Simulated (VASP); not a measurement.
# IrRu (P-6m2) in VASP: further runs, part 2 of 2

VASP 6.6.1. Earlier steps stand in the parts before.

## 3. Single point, PBE (Ru replaced by Ag, lengths x 0.998, strained and moved within the space group)

Input file INCAR:

```
ALGO     = Normal         # electronic algorithm
EDIFF    = 1E-6           # SCF threshold, eV
ENCUT    = 520            # plane-wave cutoff, eV
GGA      = PE             # functional
ISIF     = 2              # what is computed and relaxed
ISMEAR   = 0              # smearing method
LASPH    = T              # aspherical terms in the spheres
LCHARG   = F              # write CHGCAR
LREAL    = F              # projectors in reciprocal space
LWAVE    = F              # write WAVECAR
NBANDS   = 17             # bands
NELM     = 100            # most SCF steps
PREC     = Accurate       # precision mode
SIGMA    = 0.1            # smearing width, eV
```

Input file KPOINTS:

```
k-points
0
Gamma
  18 18 10
```

Input file POSCAR:

```
AgIr
1.0
    2.7757740654      0.0000000000      0.0000000000
   -1.3878870327      2.4038908558      0.0000000000
    0.0000000000      0.0000000000      4.4115341149
Ag Ir
1 1
Direct
    0.6666666700      0.3333333300      0.0000000000
    0.0000000000      0.0000000000      0.5000000000
```

Potentials or basis: VASP PAW PBE potentials, release 64 (Ag, Ir).

Run with:

```console
> cat potpaw_PBE.64/Ag/POTCAR potpaw_PBE.64/Ir/POTCAR > POTCAR
> mpirun -np 1 vasp_std > vasp.out
```

OUTCAR:

```text
EDIFF = 1E-6
   ENCUT = 520
   GGA = PE
   ISIF = 2
   ISMEAR = 0
   LASPH = T
   LREAL = F
   NELM = 100
   PREC = Accurate

 ion  position               nearest neighbor table
   1  0.667  0.333  0.000-   2 2.73   2 2.73   2 2.73   2 2.73   2 2.73   2 2.73
   2  0.000  0.000  0.500-   1 2.73   1 2.73   1 2.73   1 2.73   1 2.73   1 2.73

  LATTYP: Found a hexagonal cell.
 ALAT       =     2.7757740654
 C/A-ratio  =     1.5892987005

  Lattice vectors:

 A1 = (   2.7757740654,   0.0000000000,   0.0000000000)
 A2 = (  -1.3878870327,   2.4038908558,   0.0000000000)
 A3 = (   0.0000000000,   0.0000000000,   4.4115341149)

Analysis of symmetry for initial positions (statically):
=====================================================================
 Subroutine PRICEL returns:
 Original cell was already a primitive cell.

 Routine SETGRP: Setting up the symmetry group for a
 hexagonal supercell.

 Subroutine GETGRP returns: Found 12 space group operations
 (whereof 12 operations were pure point group operations)
 out of a pool of 24 trial point group operations.

The static configuration has the point symmetry D_3h.

Analysis of symmetry for dynamics (positions and initial velocities):
=====================================================================
 Subroutine PRICEL returns:
 Original cell was already a primitive cell.

 Routine SETGRP: Setting up the symmetry group for a
 hexagonal supercell.

 Subroutine GETGRP returns: Found 12 space group operations
 (whereof 12 operations were pure point group operations)
 out of a pool of 24 trial point group operations.

The dynamic configuration has the point symmetry D_3h.

 Subroutine INISYM returns: Found 12 space group operations
 (whereof 12 operations are pure point group operations),
 and found     1 'primitive' translations

----------------------------------------------------------------------------------------

                                     Primitive cell

  volume of cell :      29.4367

  direct lattice vectors                    reciprocal lattice vectors
     2.775774065  0.000000000  0.000000000     0.360259869  0.207996132  0.000000000
    -1.387887033  2.403890856  0.000000000     0.000000000  0.415992264  0.000000000
     0.000000000  0.000000000  4.411534115     0.000000000  0.000000000  0.226678515

  length of vectors
     2.775774065  2.775774065  4.411534115     0.415992264  0.415992264  0.226678515

  position of ions in fractional coordinates (direct lattice)
     0.666666670  0.333333330  0.000000000
     0.000000000  0.000000000  0.500000000

  ion indices of the primitive-cell ions
   primitive index   ion index
                 1           1
                 2           2

----------------------------------------------------------------------------------------

 KPOINTS: k-points

Automatic generation of k-mesh.
 Grid dimensions read from file:
 generate k-points for:   18   18   10

 Generating k-lattice:

  Cartesian coordinates                     Fractional coordinates (reciprocal lattice)
     0.020014437  0.011555341  0.000000000     0.055555556  0.000000000  0.000000000
     0.000000000  0.023110681  0.000000000     0.000000000  0.055555556  0.000000000
     0.000000000  0.000000000  0.022667851     0.000000000  0.000000000  0.100000000

  Length of vectors
     0.023110681  0.023110681  0.022667851

  Shift w.r.t. Gamma in fractional coordinates (k-lattice)
     0.000000000  0.000000000  0.000000000

 Subroutine IBZKPT returns following result:
 ===========================================

 Found    222 irreducible k-points:

 Following reciprocal coordinates:
            Coordinates               Weight
  0.000000  0.000000  0.000000      1.000000
  0.055556 -0.000000  0.000000      6.000000
  0.111111 -0.000000  0.000000      6.000000
  0.166667 -0.000000  0.000000      6.000000
  0.222222  0.000000  0.000000      6.000000
  0.277778  0.000000  0.000000      6.000000
[... 16 lines left out ...]
  0.333333  0.111111  0.000000     12.000000
  0.388889  0.111111  0.000000     12.000000
 [... further k-points ...]
   k-points           NKPTS =    222   k-points in BZ     NKDIM =    222   number of bands    NBANDS=     17
   number of dos      NEDOS =    301   number of ions     NIONS =      2
   total plane-waves  NPLWV =  20736
   dimension x,y,z NGX =    24 NGY =   24 NGZ =   36
   dimension x,y,z NGXF=    48 NGYF=   48 NGZF=   72
   ions per type =               1   1
   NGX,Y,Z   is equivalent  to a cutoff of  14.37, 14.37, 13.57 a.u.
   NGXF,Y,Z  is equivalent  to a cutoff of  28.75, 28.75, 27.13 a.u.
 SYSTEM =  unknown system
   PREC   = accura    normal or accurate (medium, high low for compatibility)
   ISTART =      0    job   : 0-new  1-cont  2-samecut
   ICHARG =      2    charge: 1-file 2-atom 10-const
   ISPIN  =      1    spin polarized calculation?
   LNONCOLLINEAR =      F non collinear calculations
   LSORBIT =      F    spin-orbit coupling
   LASPH  =      T    aspherical Exc in radial PAW
   ENCUT  =  520.0 eV  38.22 Ry    6.18 a.u.   5.16  5.16  8.20*2*pi/ulx,y,z
   NELM   =    100;   NELMIN=  2; NELMDL= -5     # of ELM steps
   EDIFF  = 0.1E-05   stopping-criterion for ELM
   LREAL  =      F    real-space projection
   EDIFFG = 0.1E-04   stopping-criterion for IOM
   NSW    =      0    number of steps for IOM
   IBRION =     -1    ionic relax: 0-MD 1-quasi-New 2-CG
   NFREE  =      0    steps in history (QN), initial steepest desc. (CG)
   ISIF   =      2    stress and relaxation
   ISYM   =      2    0-nonsym 1-usesym 2-fastsym
   POTIM  = 0.5000    time-step for ionic-motion
   TEBEG  =    0.0;   TEEND  =   0.0 temperature during run
   PSTRESS=    0.0 pullay stress
   NELECT =      20.0000    total number of electrons
   NUPDOWN=      -1.0000    fix difference up-down
   EMIN   =  10.00;   EMAX   =-10.00  energy-range for DOS
   EFERMI =   0.00;   METHOD = LEGACY
   ISMEAR =     0;   SIGMA  =   0.10  broadening in eV -4-tet -1-fermi 0-gaus
   EFERMI_NEDOS =   21; number of points for ismear=-14 and -15
   IALGO  =     38    algorithm
   IMIX   =      4    mixing-type and parameters
     AMIX     =   0.40;   BMIX     =  1.00
     AMIX_MAG =   1.60;   BMIX_MAG =  1.00
  volume/ion in A,a.u.               =      14.72        99.32
  Fermi-wavevector in a.u.,A,eV,Ry     =   1.439203  2.719699 28.181811  2.071305
  Thomas-Fermi vector in A             =   2.558085
   LORBIT       =      0    0 simple, 1 ext, 2 COOP (PROOUT), +10 PAW based schemes
   GGA     = PE    functional components
   LHFCALC =     F    Hartree Fock is set to
   AEXX    =    0.0000 exact exchange contribution
   IVDW    =     0    specifies the selected vdW correction
   LEPSILON=     F    determine dielectric tensor
   LRPA    =     F    only Hartree local field effects (RPA)
 non-spin polarized calculation
 Gauss-broadening in eV      SIGMA  =   0.10
  energy-cutoff  :      520.00
  volume of cell :       29.44
 maximum number of plane-waves:       808
 NGX is ok and might be reduce to    24
   NGX = 11   NGY = 11   NGZ = 17

 number of electron      20.0000002 magnetization

 Free energy of the ion-electron system (eV)
  ---------------------------------------------------
  ext. energy  EPLUGINS =         0.00000000
  ---------------------------------------------------
  free energy    TOTEN  =       -10.56857457 eV

  energy without entropy =      -10.55258971  energy(sigma->0) =      -10.56058214

 E-fermi :   9.7057     XC(G=0): -13.4327

 val. band max:        9.7029732753   @ k =   0.2222   0.0000   0.2000
 cond. band min:       9.7057825988   @ k =   0.3889   0.0000   0.1000
 fundamental gap:      0.0028093235
 Fermi energy:         9.7057258118

 k-point     1 :       0.0000    0.0000    0.0000
  band No.  band energies     occupation
      1       0.3006      2.00000
      2       2.7072      2.00000
      3       4.8622      2.00000
      4       4.8622      2.00000
      5       5.8052      2.00000
      6       5.8052      2.00000
[... 9 lines left out ...]
     16      28.2734      0.00000
     17      30.4037      0.00000

 k-point     2 :       0.0556   -0.0000    0.0000
  band No.  band energies     occupation
      1       0.4081      2.00000
      2       2.7777      2.00000
      3       4.8076      2.00000
      4       4.9166      2.00000
      5       5.7255      2.00000
      6       5.7779      2.00000
[... 9 lines left out ...]
     16      28.1326      0.00000
     17      29.7291      0.00000
[... 421 lines left out ...]
 k-point    24 :       0.3889    0.1111    0.0000
  band No.  band energies     occupation
      1       3.1177      2.00000
      2       3.4445      2.00000
      3       3.5110      2.00000
      4       4.8989      2.00000
      5       5.6044      2.00000
      6       6.3442      2.00000
[... 9 lines left out ...]
     16      22.6549      0.00000
     17      24.1645      0.00000

 [... further k-points ...]
[... 5 lines left out ...]
  --------------------------------------------------------------------------------------
  -------------------------------------------------------------------------------------
  Total        1.7427486      1.7427486      6.2691493      0.0000000      0.0000000      0.0000000
  in kB       94.8542540     94.8542540    341.2170284      0.0000000      0.0000000      0.0000000
  external PRESSURE =     176.9751788 kB  Pullay stress =       0.0000000 kB

 VOLUME and BASIS-vectors are now :
 -----------------------------------------------------------------------------
  energy-cutoff  :      520.00
  volume of cell :       29.44
      direct lattice vectors                 reciprocal lattice vectors
     2.775774065  0.000000000  0.000000000     0.360259869  0.207996132  0.000000000
    -1.387887033  2.403890856  0.000000000     0.000000000  0.415992264  0.000000000
     0.000000000  0.000000000  4.411534115     0.000000000  0.000000000  0.226678515

 POSITION                                       TOTAL-FORCE (eV/Angst)
 -----------------------------------------------------------------------------------
      1.38789      0.80130      0.00000         0.000000     -0.000000      0.000000
      0.00000      0.00000      2.20577        -0.000000      0.000000      0.000000
 -----------------------------------------------------------------------------------
    total drift:                               -0.000003      0.000002      0.000000

  FREE ENERGIE OF THE ION-ELECTRON SYSTEM (eV)
  ---------------------------------------------------
  free  energy   TOTEN  =       -10.5685745690 eV

  energy  without entropy=      -10.5525897103  energy(sigma->0) =      -10.56058214
```

Wall time 1.9 min (1 thread of AMD EPYC 7R43 (Zen 3), shared host); peak memory 0.22 GiB.

What came out:

| Item | Value |
| --- | --- |
| Free energy | -10.5686 eV |
| Pressure | 17.7 GPa |
| Band gap on the k mesh | none (metal or under the smearing width) |

Stress tensor (GPa, compression positive):
```
 9.49  0.00  0.00
 0.00  9.49  0.00
 0.00  0.00 34.12
```

Levels at points of the mesh, in eV from the Fermi level:
```csv
k point,band 7,band 8,band 9,band 10,band 11,band 12,band 13,band 14
"(0.00, 0.00, 0.00)",-3.84,-2.54,-2.54,0.00,0.11,0.11,6.68,15.31
"(0.50, 0.00, 0.00)",-2.73,-2.58,0.10,1.20,1.50,4.33,8.43,9.30
"(0.00, 0.00, 0.50)",-4.15,-3.21,-1.98,-1.98,0.04,0.04,13.21,14.74
"(0.50, 0.00, 0.50)",-2.23,-1.08,-0.49,1.24,1.51,1.78,7.01,7.33
```

Caveat: so large a pressure means that the cell lies far from this level's equilibrium, or that cutoff or potentials fall short.
